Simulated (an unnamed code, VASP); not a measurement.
**Cross-check of CdS (Hawleyite) between VASP and the unnamed code**

One calculation is typed for both programs; each brings its own data sets and cutoff. How far apart do they land?

Method: plane waves, with VASP 6.6.1 beside it; single point at LDA and band structure at LDA, in the unnamed code.

### 1. The structure

Symmetry: F-43m, No. 216, cubic system. Conventional cell: a = 5.833 Å, b = 5.833 Å, c = 5.833 Å, α = 90.00°, β = 90.00°, γ = 90.00°. Cd has 4 S at 2.53 Å nearest. Nearest to S lie 4 Cd at 2.53 Å. Farther neighbours and most contacts between anions are not listed.

Structure file:

```
Cd S
1.0
     0.00000    2.91650    2.91650
     2.91650    0.00000    2.91650
     2.91650    2.91650    0.00000
Cd S
1 1
Cartesian
  0.0000 0.0000 0.0000
  1.4583 1.4583 1.4583
```

### 2. VASP: single point, LDA

With cell and atoms fixed, the geometry can't cause a difference; cores, projectors, grids and the points listed under the comparison can.

Lines of VASP's logs that name or quote its potential files are left out.

Input file INCAR:

```
SYSTEM = CdS
PREC = Accurate
ENCUT = 400
EDIFF = 1E-06
NELM = 100
ISMEAR = -1
SIGMA = 0.05
LREAL = .FALSE.
ALGO = Normal
GGA = CA
NBANDS = 15
LORBIT = 11
LWAVE = .FALSE.
LCHARG = .FALSE.
KPAR = 2
ISIF = 2
```

Input file POSCAR:

```
CdS
1.0
    0.0000000000      2.9165000000      2.9165000000
    2.9165000000      0.0000000000      2.9165000000
    2.9165000000      2.9165000000      0.0000000000
Cd S
1 1
Direct
    0.0000000000      0.0000000000      0.0000000000
    0.2500000000      0.2500000000      0.2500000000
```

Input file KPOINTS:

```
Automatic mesh
0
Gamma
7 7 7
0 0 0
```

PAW data sets: Cd and S (LDA family, release 64).

On the command line:

```
$ mpirun -np 2 vasp_std
```

Numbers of over 12 decimals in the logs are rounded to 6 here.

The log of the run:

```text
[banner, memory and clock lines left out]
running    2 mpi-ranks, on    1 nodes
 distrk:  each k-point on    1 cores,    2 groups
 distr:  one band on    1 cores,    1 groups

 POSCAR found type information on POSCAR CdS
 POSCAR found :  2 types and       2 ions
 LDA part: xc-table for (Slater(with rela. corr.)+CA(PZ))
 , standard interpolation
 POSCAR, INCAR and KPOINTS ok, starting setup
 FFT: planning ... GRIDC
 FFT: planning ... GRID_SOFT
 FFT: planning ... GRID
 WAVECAR not read
 entering main loop
       N       E                     dE             d eps       ncg     rms          rms(c)
DAV:   1     0.973999070023E+02    0.97400E+02   -0.78388E+03   608   0.888E+02
DAV:   2    -0.424878955140E+01   -0.10165E+03   -0.97210E+02   747   0.250E+02
DAV:   3    -0.788896603278E+01   -0.36402E+01   -0.36357E+01   719   0.497E+01
DAV:   4    -0.791114083596E+01   -0.22175E-01   -0.22173E-01   803   0.382E+00
DAV:   5    -0.791144520570E+01   -0.30437E-03   -0.30437E-03   712   0.418E-01    0.811E+00
DAV:   6    -0.742632220468E+01    0.48512E+00   -0.82008E-01   907   0.123E+01    0.643E+00
DAV:   7    -0.740061077952E+01    0.25711E-01   -0.16134E-01   705   0.302E+00    0.304E+00
DAV:   8    -0.739525869483E+01    0.53521E-02   -0.17414E-02   684   0.172E+00    0.232E-01
DAV:   9    -0.739479773997E+01    0.46095E-03   -0.20661E-03   768   0.727E-01    0.523E-02
DAV:  10    -0.739479072276E+01    0.70172E-05   -0.18499E-04   705   0.164E-01    0.589E-02
DAV:  11    -0.739480283502E+01   -0.12112E-04   -0.40665E-05   691   0.651E-02    0.129E-02
DAV:  12    -0.739479698670E+01    0.58483E-05   -0.19289E-05   914   0.599E-02    0.614E-03
DAV:  13    -0.739479713672E+01   -0.15003E-06   -0.14172E-06   601   0.884E-03
   1 F= -.73947971E+01 E0= -.73947963E+01  d E =-.157588E-05
```

Hardware: 2 MPI ranks of AMD EPYC 9R45 (Zen 5), shared host.

Parts of OUTCAR (step 2):

```text
ion  position               nearest neighbor table
   1  0.000  0.000  0.000-   2 2.53   2 2.53   2 2.53   2 2.53
   2  0.250  0.250  0.250-   1 2.53   1 2.53   1 2.53   1 2.53

  LATTYP: Found a face centered cubic cell.
 ALAT       =     5.8330000000

 Subroutine GETGRP returns: Found 24 space group operations
 (whereof 24 operations were pure point group operations)

The static configuration has the point symmetry T_d .

 Found     20 irreducible k-points:

   k-points           NKPTS =     20   k-points in BZ     NKDIM =     20   number of bands    NBANDS=     15

   dimension x,y,z NGX =    28 NGY =   28 NGZ =   28
   dimension x,y,z NGXF=    56 NGYF=   56 NGZF=   56

   ENCUT  =  400.0 eV  29.40 Ry    5.42 a.u.   6.73  6.73  6.73*2*pi/ulx,y,z

   NELECT =      18.0000    total number of electrons

 k-points in reciprocal lattice and weights: Automatic mesh
   0.00000000  0.00000000  0.00000000       0.003
   0.14285714  0.00000000  0.00000000       0.023
   0.28571429  0.00000000  0.00000000       0.023
   0.42857143  0.00000000  0.00000000       0.023
   0.14285714  0.14285714  0.00000000       0.017
   0.28571429  0.14285714  0.00000000       0.070
   0.42857143  0.14285714  0.00000000       0.070
  -0.42857143  0.14285714  0.00000000       0.070
  -0.28571429  0.14285714  0.00000000       0.070
[...]
-0.42857143  0.42857143  0.14285714       0.070
  -0.28571429  0.42857143  0.14285714       0.070

 average (electrostatic) potential at core
       1 -40.1176       2 -89.8446

 E-fermi :   1.6067

 k-point     1 :       0.0000    0.0000    0.0000
  band No.  band energies     occupation
    ...
      5      -6.1622      2.00000
      6      -6.1622      2.00000
      7       1.1288      1.99986
      8       1.1288      1.99986
      9       1.1288      1.99986
     10       2.0187      0.00053
     11       7.4880      0.00000
     12       7.4880      0.00000
     13       7.4880      0.00000
     14      12.2052      0.00000
    ...

 k-point     2 :       0.1429    0.0000    0.0000
  band No.  band energies     occupation
    ...
      5      -6.1641      2.00000
      6      -6.1641      2.00000
      7      -0.1723      2.00000
      8       0.9682      1.99999
      9       0.9682      1.99999
     10       3.0558      0.00000
     11       7.1714      0.00000
     12       7.7410      0.00000
     13       7.7410      0.00000
     14      11.8179      0.00000
    ...

 k-point     3 :       0.2857    0.0000    0.0000
  band No.  band energies     occupation
    ...
      5      -6.1542      2.00000
      6      -6.1542      2.00000
      7      -1.8604      2.00000
      8       0.6375      2.00000
      9       0.6375      2.00000
     10       3.8023      0.00000
     11       7.3659      0.00000
     12       8.0376      0.00000
     13       8.0376      0.00000
     14      11.7984      0.00000
    ...

  Total       -0.7423712     -0.7423712     -0.7423712     -0.0000000     -0.0000000     -0.0000000
  in kB      -23.9726352    -23.9726352    -23.9726352     -0.0000000     -0.0000000     -0.0000000
  external PRESSURE =     -23.9726352 kB  Pullay stress =       0.0000000 kB

  energy-cutoff  :      400.00
  volume of cell :       49.62
      direct lattice vectors                 reciprocal lattice vectors
     0.000000000  2.916500000  2.916500000    -0.171438368  0.171438368  0.171438368
     2.916500000  0.000000000  2.916500000     0.171438368 -0.171438368  0.171438368
     2.916500000  2.916500000  0.000000000     0.171438368  0.171438368 -0.171438368

 POSITION                                       TOTAL-FORCE (eV/Angst)
 -----------------------------------------------------------------------------------
      0.00000      0.00000      0.00000        -0.000000      0.000000     -0.000000
      1.45825      1.45825      1.45825         0.000000     -0.000000      0.000000
 -----------------------------------------------------------------------------------
    total drift:                                0.000000      0.000000     -0.000000

  FREE ENERGIE OF THE ION-ELECTRON SYSTEM (eV)
  ---------------------------------------------------
  free  energy   TOTEN  =        -7.3947971367 eV

  energy  without entropy=       -7.3947955608  energy(sigma->0) =       -7.39479635

 total charge
# of ion       s       p       d       tot
------------------------------------------
    1        0.442   0.334   9.549  10.325
    2        1.324   2.373   0.000   3.697
--------------------------------------------------
tot          1.765   2.707   9.549  14.021

[... 3 further parts left out ...]
```

At this level the cell is under a tension of 2.4 GPa, so at these settings it is away from equilibrium.

### 3. The unnamed code: single point, LDA

The unnamed code runs on its default PAW (the set named soft_2) files.

The same cell, functional (in two slightly different forms), mesh and smearing now go to the unnamed code, which takes its cutoff from its data sets.

Input file input.yaml:

```yaml
crystal:
  lattice:
    - [0.0, 2.9165, 2.9165]
    - [2.9165, 0.0, 2.9165]
    - [2.9165, 2.9165, 0.0]
  atoms:
    - { symbol: Cd, position: [0.0, 0.0, 0.0] }
    - { symbol: S, position: [0.25, 0.25, 0.25] }
hamiltonian:
  xc: lda
  pseudopotentials: { kind: paw }
kpoints:
  mp_grid: { grid: [7, 7, 7] }
scf:
  occupations: { method: fermi_dirac, width: 0.05 }
  n_extra_bands: 4
output:
  forces: true
  stress: true
  eigenvalues: true
```

On the command line:

```
$ dft run input.yaml --threads 2 --pin off --max-ram 4608MiB --backend cpu --events-out ev --progress --plain --runs-dir out
```

The log of the run:

```text
scf.n_extra_bands = 4 over 13 filled bands (N_el = 26.0): the run solves 17 bands
Engine: dft, aarch64-unknown-linux-gnu
Pseudopotentials: kind: paw
Pseudopotential: Cd, paw, valence charge 20, recommended cutoff 420 eV (normal), Cd.paw
Pseudopotential: S, paw, valence charge 6, recommended cutoff 420 eV (normal), S.paw
Functional definition: SPW92
  exchange = slater_x
  correlation = pw_c
Crystal: 2 atoms, lattice volume = 49.615 Å³
Basis set: ecut = 420 eV, 941 PW (Γ)
Bands: 17, of which v1, the nominal top of the filled ones, is band 13 counted from 1 (12 counted from 0)
Symmetry: 24 space group operations
Space group: F-43m (ITA 216), of the structure as read, at distance tolerance 3.7e-5 Å
k-points: 20 of 343 (time reversal used)
Non-local potential: Cd, projectors of the file, l = 0: 3, l = 1: 2, l = 2: 2, l = 3: 1
Non-local potential: S, projectors of the file, l = 0: 2, l = 1: 2, l = 2: 2
PAW form: soft (Blöchl's): semilocal exchange-correlation on the pseudo side does not see the compensation charge
PAW frozen core: Cd, regenerated for the run's functional, and the local potential with it (the file was generated under x = pbe(κ = 0.804, μ = 0.219515), c = pbe(β = 0.066725))
PAW frozen core: S, regenerated for the run's functional, and the local potential with it (the file was generated under x = pbe(κ = 0.804, μ = 0.219515), c = pbe(β = 0.066725))
PAW one-centre angular grid: Cd, 590 points (default); XC on 64 Gauss nodes
PAW one-centre angular grid: S, 110 points (default); XC on 64 Gauss nodes
Initial density: superposition of atomic densities (neutral atoms: chi_scale 0, normalization atom), corrected by the library's trained network
Initial wavefunctions: pseudopotential atomic-orbital guess
Functional: x = slater, c = lda
SCF iter   1: F=—  HF=-8988.639907 eV  |F-HF|=—  |Δ(HF+E_count)|=         —  Δρ=8.37e-3  dr2=3.46e-2  ethr=1.77e-3  ⟨swp⟩=5.6  Hψ=1699  notcnv=0
preconditioner: auto → none  [insulator: Δε(μ)=0.763 eV  Ē_g=12.133 eV  σ=0.050 eV  W_gap=1.00  n_scr=14 (ndim 8)  ℏωp=22.4 eV  f_vac=0.128  D(μ)=0.00/eV (n_scr^D=0)  ε∞_Penn≈4.4]
SCF iter   2: F=—  HF=-8988.629282 eV  |F-HF|=—  |Δ(HF+E_count)|=   1.06e-2  Δρ=2.56e-3  dr2=1.42e-3  ethr=1.33e-4  ⟨swp⟩=2.1  Hψ=739  notcnv=0
SCF iter   3: F=—  HF=-8988.628833 eV  |F-HF|=—  |Δ(HF+E_count)|=   4.49e-4  Δρ=1.13e-3  dr2=2.94e-4  ethr=5.45e-6  ⟨swp⟩=2.0  Hψ=514  notcnv=0
SCF iter   4: F=—  HF=-8988.628745 eV  |F-HF|=—  |Δ(HF+E_count)|=   8.78e-5  Δρ=5.58e-5  dr2=6.77e-7  ethr=1.13e-6  ⟨swp⟩=1.0  Hψ=340  notcnv=0
SCF iter   5: F=—  HF=-8988.628715 eV  |F-HF|=—  |Δ(HF+E_count)|=   3.02e-5  Δρ=1.59e-5  dr2=7.02e-8  ethr=2.60e-9  ⟨swp⟩=2.0  Hψ=600  notcnv=0
SCF iter   6: F=-8988.628715 eV  HF=-8988.628715 eV  |F-HF|=1.88e-8  |Δ(HF+E_count)|=   2.11e-8  Δρ=5.28e-6  dr2=2.14e-8  ethr=2.70e-10  ⟨swp⟩=2.0  Hψ=1166  notcnv=0
SCF 1 converged in 6 iterations: F = -8988.628715 eV  dr2 = 2.14e-8
  greatest PAW one-centre occupation: 1.000 electrons in one spin orbital (limit 2), on the Cd atom at site 0 (counted from 0), in its partial waves of l = 0
SCF converged after 6 iterations
Free energy (F): -8988.628715 eV
Harris-Foulkes:  -8988.628715 eV  (|F-HF|=1.88e-8)
Internal energy: -8988.628713 eV  (E = F + TS)
E sigma→0 (E₀):  -8988.628714 eV
Entropy (-TS):   -0.000002 eV (-0.001 meV/atom)
Fermi energy:    7.093730 eV
--- Per-component energies (eV) ---
  E_band       = -513.727697
  E_kinetic    = 611.778042
  E_local      = -4017.875642  (includes V_loc(G=0)·N_el)
  E_nonlocal   = 70.447160
  E_hartree    = 1838.774860
  E_xc         = -271.360511
  E_vxc        = -308.598605  (∫ρ·V_xc dr)
  E_paw        = -4516.331102  (= ΣΔE_a)
  E_vpaw       = -547.020538  (= ΣTr[D̂ρ^β])
  E_aug_tail   = 0.000013  (compensation charges beyond the density's cutoff)
  E_ewald      = -2704.981299
  E_core_change = 0.919766  (= ΣΔE_core)
  E_smearing   = -0.000002  (= −TS)
  E_closure    = 0.000000  (closes the sum)
  Σ components = -8988.628715   (vs F -8988.628715, Δ=0.00e0)
--- Forces (eV/Å), atoms counted from 1 ---
  atom   1  Cd     0.00000000     0.00000000    -0.00000000
  atom   2  S     -0.00000000     0.00000000     0.00000000
  max |Σ_I F_I| component: 5.55e-17 eV/Å
--- Stress (GPa, compression-positive) ---
       -2.456238       0.000000      -0.000000
       -0.000000      -2.456238       0.000000
       -0.000000       0.000000      -2.456238
  P = ⅓ Tr σ = -2.4562 GPa (-24.562 kbar)
--- Band table (eV; the first three rows and the last of 20) ---
  k-point 0: bands = [... 9 lower, -0.6458, 6.6290, 6.6290, 6.6290, 7.4923, 12.9657, 12.9657, 12.9657]
  k-point 1: bands = [... 9 lower, -0.6471, 5.3262, 6.4692, 6.4692, 8.5330, 12.6439, 13.2164, 13.2164]
  k-point 2: bands = [... 9 lower, -0.6374, 3.6419, 6.1392, 6.1392, 9.2810, 12.8314, 13.5141, 13.5141]
  k-point 19: bands = [... 9 lower, -0.0339, 2.6102, 4.0852, 4.8070, 11.3744, 12.0270, 13.7841, 14.8556]
```

It took 1.5 s on 2 threads of Arm Neoverse N1, shared host; peak memory 0.28 GiB; 2.6 s of CPU time.

The run ends at a pressure of -2.46 GPa.

### 4. Side by side

Known differences besides the PAW data sets themselves: the two LDA forms differ slightly; the data sets hold 26 valence electrons in the unnamed code (default PAW (the set named soft_2) files) and 18 in VASP; the cutoff is 420 eV in the unnamed code and 400 eV in VASP; the unnamed code makes its cores anew for this functional, VASP keeps those of its LDA data sets. Total energies have different zeros and are not compared.

Both answers:

```tsv
quantity	unnamed code	VASP	difference
pressure (GPa)	-2.46	-2.40	-0.06
gap on the k mesh (eV)	0.863	0.890	-0.027
```

The unnamed code's pressure holds a Pulay correction of 0.02 GPa; VASP's holds none.

### 5. What moves the difference

An all-electron run, which needs no data sets, serves as referee.

```tsv
run	difference in gap on the k mesh (eV)
as above	-0.027
The unnamed code's all-electron LAPW method	-0.028
```

The further unnamed-code run took 9.1 s on 2 threads of Arm Neoverse N1, shared host.

### 6. VASP: band structure, LDA

The same path points are solved in both programs, so levels can be compared one by one.

Edit INCAR of step 2 so:

```diff
@@ -10,3 +10,3 @@
 GGA = CA
-NBANDS = 15
+NBANDS = 21
 LORBIT = 11
@@ -15,2 +15 @@
 KPAR = 2
-ISIF = 2
```

Input file POSCAR:

```
CdS
1.0
   -0.0529870000      2.9355920000      2.8924540000
    2.9839480000     -0.0052190000      2.8446860000
    2.9548520000      2.8587280000      0.0238770000
Cd S
1 1
Direct
    0.0000000000      0.0000000000      0.0000000000
    0.2500000000      0.2500000000      0.2500000000
```

KPOINTS is that of step 2.

Input file KPOINTS_OPT:

```
Line mode
16
Line-mode
Reciprocal
  0.00000000   0.50000000   0.00000000 X
  0.00000000   0.00000000   0.00000000 GAMMA

  0.00000000   0.00000000   0.00000000 GAMMA
  0.50000000   0.00000000   0.00000000 Y

  0.50000000   0.50000000   0.00000000 L
  0.00000000   0.00000000   0.00000000 GAMMA

  0.00000000   0.00000000   0.00000000 GAMMA
 -0.50000000  -0.50000000  -0.50000000 Z

 -0.50000000   0.00000000  -0.50000000 N
  0.00000000   0.00000000   0.00000000 GAMMA

  0.00000000   0.00000000   0.00000000 GAMMA
  0.00000000  -0.50000000  -0.50000000 M

  0.00000000   0.00000000  -0.50000000 R
  0.00000000   0.00000000   0.00000000 GAMMA
```

On the command line:

```
$ mpirun -np 2 vasp_std
```

The log of the run:

```text
[... set-up lines as in an earlier step ...]
 entering main loop
       N       E                     dE             d eps       ncg     rms          rms(c)
DAV:   1     0.976730136641E+02    0.97673E+02   -0.75802E+03  7608   0.635E+02
DAV:   2    -0.380700862172E+01   -0.10148E+03   -0.94418E+02  8287   0.193E+02
DAV:   3    -0.787748242838E+01   -0.40705E+01   -0.40480E+01  8796   0.402E+01
DAV:   4    -0.789879449803E+01   -0.21312E-01   -0.21309E-01  8075   0.288E+00
[...]
DAV:  11    -0.737895178581E+01   -0.83160E-05   -0.36858E-05  8112   0.346E-02    0.228E-02
DAV:  12    -0.737894926086E+01    0.25250E-05   -0.44661E-06  8723   0.225E-02    0.722E-03
DAV:  13    -0.737894934004E+01   -0.79187E-07   -0.94875E-07  5515   0.499E-03
   1 F= -.73789493E+01 E0= -.73789481E+01  d E =-.238494E-05
 Start KPOINTS_OPT (optional k-point list driver)
k-point batch [1-112\112]
       N       E                     dE             ncg
DAV:   1     0.440345115352E+04   -0.25965E+05     4904
DAV:   2    -0.727002631860E+04   -0.11673E+05     5451
DAV:   3    -0.775804798614E+04   -0.48802E+03     5637
DAV:   4    -0.776047737051E+04   -0.24294E+01     5431
DAV:   5    -0.776049740293E+04   -0.20032E-01     5768
DAV:   6    -0.776049765171E+04   -0.24878E-03     5496
DAV:   7    -0.776049765527E+04   -0.35529E-05     5119
DAV:   8    -0.776049765550E+04   -0.23310E-06     3736
```

(Part 1 of 2 ends here.)

[Lines on the potential files, build, host, timing and source positions are cut from VASP's logs without a mark.]

[Logs are printed without paths, hosts, clocks, repeated set-up lines and the standing remarks that a program may print on its own settings, such as how far it seeks lower states.]

[Hosts, paths, dates, database ids (printed as entryN), source tags and the programs' standing remarks are cut or masked in the printed files.]
